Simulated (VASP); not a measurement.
# LaS (Fm-3m) in VASP: single point with PBEsol

Aim: the single point of LaS with PBEsol.

All numbers are computed with VASP 6.6.1; they aren't measurements. Logs are shortened: lines on timing, memory, paths and dates and some standing lists are left out, and cuts for length are marked.

### Step 1. The cell of the first run

Symmetry: Fm-3m, No. 225, cubic system. Conventional cell: a = 5.805 Å, b = 5.805 Å, c = 5.805 Å, α = 90.00°, β = 90.00°, γ = 90.00°. Within 3.8 Å of La (site symmetry m-3m) lie 6 S at 2.90 Å. S (site symmetry m-3m) has 6 La at 2.90 Å within 3.8 Å.

### Step 2. Single point, PBEsol

Contents of INCAR:

```
SYSTEM = LaS
ALGO = Normal
EDIFF = 1E-6
ENCUT = 500
GGA = PS
GGA_COMPAT = .False.
ISIF = 2
ISMEAR = 0
LASPH = .True.
LCHARG = .False.
LMAXMIX = 6
LREAL = .False.
LWAVE = .False.
NBANDS = 16
NELM = 200
PREC = Accurate
SIGMA = 0.1
```

Contents of KPOINTS:

```
k-points
0
Gamma
  4 4 4
  0 0 0
```

Contents of POSCAR:

```
LaS
1.0
    0.0000000000      2.9026016381      2.9026016381
    2.9026016381      0.0000000000      2.9026016381
    2.9026016381      2.9026016381      0.0000000000
La S
1 1
Direct
    0.0000000000      0.0000000000      0.0000000000
    0.5000000000      0.5000000000      0.5000000000
```

Potentials or basis: VASP PAW PBE potentials, release 64 (La, S).

The run is started by

```console
$ cat potpaw_PBE.64/La/POTCAR potpaw_PBE.64/S/POTCAR > POTCAR
$ mpirun -np 1 vasp_std > vasp.out
```

OUTCAR:

```text
SYSTEM = LaS
   EDIFF = 1E-6
   ENCUT = 500
   GGA = PS
   ISIF = 2
   ISMEAR = 0
   LASPH = .True.
   LREAL = .False.
   NELM = 200
   PREC = Accurate

 ion  position               nearest neighbor table
   1  0.000  0.000  0.000-   2 2.90   2 2.90   2 2.90   2 2.90   2 2.90   2 2.90
   2  0.500  0.500  0.500-   1 2.90   1 2.90   1 2.90   1 2.90   1 2.90   1 2.90

  LATTYP: Found a face centered cubic cell.
 ALAT       =     5.8052032762

  Lattice vectors:

 A1 = (   0.0000000000,   2.9026016381,   2.9026016381)
 A2 = (   2.9026016381,   0.0000000000,   2.9026016381)
 A3 = (   2.9026016381,   2.9026016381,   0.0000000000)

Analysis of symmetry for initial positions (statically):
=====================================================================
 Subroutine PRICEL returns:
 Original cell was already a primitive cell.

 Routine SETGRP: Setting up the symmetry group for a
 face centered cubic supercell.

 Subroutine GETGRP returns: Found 48 space group operations
 (whereof 48 operations were pure point group operations)
 out of a pool of 48 trial point group operations.

The static configuration has the point symmetry O_h .

Analysis of symmetry for dynamics (positions and initial velocities):
=====================================================================
 Subroutine PRICEL returns:
 Original cell was already a primitive cell.

 Routine SETGRP: Setting up the symmetry group for a
 face centered cubic supercell.

 Subroutine GETGRP returns: Found 48 space group operations
 (whereof 48 operations were pure point group operations)
 out of a pool of 48 trial point group operations.

The dynamic configuration has the point symmetry O_h .

 Subroutine INISYM returns: Found 48 space group operations
 (whereof 48 operations are pure point group operations),
 and found     1 'primitive' translations

----------------------------------------------------------------------------------------

                                     Primitive cell

  volume of cell :      48.9094

  direct lattice vectors                    reciprocal lattice vectors
     0.000000000  2.902601638  2.902601638    -0.172259256  0.172259256  0.172259256
     2.902601638  0.000000000  2.902601638     0.172259256 -0.172259256  0.172259256
     2.902601638  2.902601638  0.000000000     0.172259256  0.172259256 -0.172259256

  length of vectors
     4.104898603  4.104898603  4.104898603     0.298361784  0.298361784  0.298361784

  position of ions in fractional coordinates (direct lattice)
     0.000000000  0.000000000  0.000000000
[... 61 lines left out ...]
   EDIFF  = 0.1E-05   stopping-criterion for ELM
   LREAL  =      F    real-space projection
   EDIFFG = 0.1E-04   stopping-criterion for IOM
   NSW    =      0    number of steps for IOM
   IBRION =     -1    ionic relax: 0-MD 1-quasi-New 2-CG
   NFREE  =      0    steps in history (QN), initial steepest desc. (CG)
   ISIF   =      2    stress and relaxation
   ISYM   =      2    0-nonsym 1-usesym 2-fastsym
   POTIM  = 0.5000    time-step for ionic-motion
   TEBEG  =    0.0;   TEEND  =   0.0 temperature during run
   PSTRESS=    0.0 pullay stress
   NELECT =      17.0000    total number of electrons
   NUPDOWN=      -1.0000    fix difference up-down
   EMIN   =  10.00;   EMAX   =-10.00  energy-range for DOS
   EFERMI =   0.00;   METHOD = LEGACY
   ISMEAR =     0;   SIGMA  =   0.10  broadening in eV -4-tet -1-fermi 0-gaus
   EFERMI_NEDOS =   21; number of points for ismear=-14 and -15
   IALGO  =     38    algorithm
   IMIX   =      4    mixing-type and parameters
     AMIX     =   0.40;   BMIX     =  1.00
     AMIX_MAG =   1.60;   BMIX_MAG =  1.00
  volume/ion in A,a.u.               =      24.45       165.03
  Fermi-wavevector in a.u.,A,eV,Ry     =   1.151049  2.175167 18.026538  1.324913
  Thomas-Fermi vector in A             =   2.287709
   LORBIT       =      0    0 simple, 1 ext, 2 COOP (PROOUT), +10 PAW based schemes
   GGA     = PS    functional components
   LHFCALC =     F    Hartree Fock is set to
   AEXX    =    0.0000 exact exchange contribution
   IVDW    =     0    specifies the selected vdW correction
   LEPSILON=     F    determine dielectric tensor
   LRPA    =     F    only Hartree local field effects (RPA)
 non-spin polarized calculation
 Gauss-broadening in eV      SIGMA  =   0.10
  energy-cutoff  :      500.00
  volume of cell :       48.91
 maximum number of plane-waves:      1245
 NGX is ok and might be reduce to    30
   NGX = 15   NGY = 15   NGZ = 15

 number of electron      16.9999999 magnetization

 Free energy of the ion-electron system (eV)
  ---------------------------------------------------
  ext. energy  EPLUGINS =         0.00000000
  ---------------------------------------------------
  free energy    TOTEN  =       -14.20026959 eV

  energy without entropy =      -14.19554564  energy(sigma->0) =      -14.19790762

 E-fermi :   8.7504     XC(G=0): -10.3554

 val. band max:        8.6279624556   @ k =   0.5000   0.2500   0.0000
 cond. band min:       9.1833429427   @ k =   0.0000   0.0000   0.0000
 fundamental gap:      0.5553804871
 Fermi energy:         8.7504096194

 k-point     1 :       0.0000    0.0000    0.0000
  band No.  band energies     occupation
      1     -23.9166      2.00000
      2      -7.4205      2.00000
      3      -7.4205      2.00000
      4      -7.4205      2.00000
      5      -4.8830      2.00000
      6       5.7881      2.00000
[... 129 lines left out ...]
      3      -7.9676      2.00000
      4      -7.9676      2.00000
      5      -4.1467      2.00000
      6       4.2648      2.00000
[... 8 lines left out ...]
     15      11.1977      0.00000
     16      11.8406      0.00000

------------------------ aborting loop because EDIFF is reached ----------------------------------------

  FORCE on cell =-STRESS in cart. coord.  units (eV):
  Direction    XX          YY          ZZ          XY          YZ          ZX
  --------------------------------------------------------------------------------------
  -------------------------------------------------------------------------------------
  Total       -0.0064981     -0.0064981     -0.0064981      0.0000000      0.0000000      0.0000000
  in kB       -0.2128661     -0.2128661     -0.2128661      0.0000000      0.0000000      0.0000000
  external PRESSURE =      -0.2128661 kB  Pullay stress =       0.0000000 kB

 VOLUME and BASIS-vectors are now :
 -----------------------------------------------------------------------------
  energy-cutoff  :      500.00
  volume of cell :       48.91
      direct lattice vectors                 reciprocal lattice vectors
     0.000000000  2.902601638  2.902601638    -0.172259256  0.172259256  0.172259256
     2.902601638  0.000000000  2.902601638     0.172259256 -0.172259256  0.172259256
     2.902601638  2.902601638  0.000000000     0.172259256  0.172259256 -0.172259256

 POSITION                                       TOTAL-FORCE (eV/Angst)
 -----------------------------------------------------------------------------------
      0.00000      0.00000      0.00000         0.000000     -0.000000      0.000000
      2.90260      2.90260      2.90260        -0.000000      0.000000     -0.000000
 -----------------------------------------------------------------------------------
    total drift:                               -0.000000      0.000000      0.000000

  FREE ENERGIE OF THE ION-ELECTRON SYSTEM (eV)
  ---------------------------------------------------
  free  energy   TOTEN  =       -14.2002695945 eV

  energy  without entropy=      -14.1955456450  energy(sigma->0) =      -14.19790762
```

OSZICAR:

```text
N       E                     dE             d eps       ncg     rms          rms(c)
DAV:   1     0.130590965448E+03    0.13059E+03   -0.60616E+03   272   0.138E+03
DAV:   2    -0.334458257100E+00   -0.13093E+03   -0.11433E+03   304   0.202E+02
DAV:   3    -0.135363432524E+02   -0.13202E+02   -0.12698E+02   376   0.901E+01
DAV:   4    -0.143509859755E+02   -0.81464E+00   -0.81397E+00   424   0.182E+01
DAV:   5    -0.143631768892E+02   -0.12191E-01   -0.12189E-01   376   0.216E+00    0.484E+00
DAV:   6    -0.142186696618E+02    0.14451E+00   -0.36818E-01   376   0.270E+00    0.330E+00
DAV:   7    -0.141988123547E+02    0.19857E-01   -0.67329E-02   432   0.168E+00    0.135E+00
DAV:   8    -0.141990842366E+02   -0.27188E-03   -0.13626E-02   336   0.979E-01    0.183E-01
DAV:   9    -0.141998009791E+02   -0.71674E-03   -0.42674E-03   448   0.547E-01    0.110E-01
DAV:  10    -0.142000989736E+02   -0.29799E-03   -0.57352E-04   408   0.148E-01    0.509E-02
DAV:  11    -0.142002380427E+02   -0.13907E-03   -0.57860E-04   432   0.161E-01    0.285E-02
DAV:  12    -0.142002575926E+02   -0.19550E-04   -0.56952E-05   424   0.503E-02    0.174E-02
DAV:  13    -0.142002683119E+02   -0.10719E-04   -0.42875E-05   392   0.367E-02    0.105E-02
DAV:  14    -0.142002695966E+02   -0.12847E-05   -0.14068E-05   416   0.252E-02    0.184E-03
DAV:  15    -0.142002695945E+02    0.21030E-08   -0.31178E-07   216   0.585E-03
   1 F= -.14200270E+02 E0= -.14197908E+02  d E =-.472395E-02
```

stdout:

```text
POSCAR found type information on POSCAR LaS
 POSCAR found :  2 types and       2 ions
 scaLAPACK will be used
 -----------------------------------------------------------------------------
|                                                                             |
|                                                                             |
|     You enforced a specific xc type in the INCAR file but a different       |
|     I HOPE YOU KNOW WHAT YOU ARE DOING!                                     |
|                                                                             |
 -----------------------------------------------------------------------------

 LDA part: xc-table for (Slater+PW92), standard interpolation
 POSCAR, INCAR and KPOINTS ok, starting setup
 FFT: planning ... GRIDC
 FFT: planning ... GRID_SOFT
 FFT: planning ... GRID
 WAVECAR not read
 entering main loop
```

Wall time 22 s (1 thread of AMD EPYC 7R13, shared host); peak memory 0.18 GiB.

Results:

| Item | Value |
| --- | --- |
| Free energy | -14.2003 eV |
| Pressure | 0.0 GPa |
| Band gap on the k mesh | zero (an odd number of electrons rules out a gap without spin polarisation) |

Caveat: the k points lie up to 0.47 Å⁻¹ apart, too coarse for converged energies and pressures of a metal; the PAW data sets were made with another functional, which shifts forces and pressure a little; spin-orbit coupling is left out, which moves the levels of the heavy elements.

The gap in the log of VASP goes by the Fermi energy; the results here count the filled bands.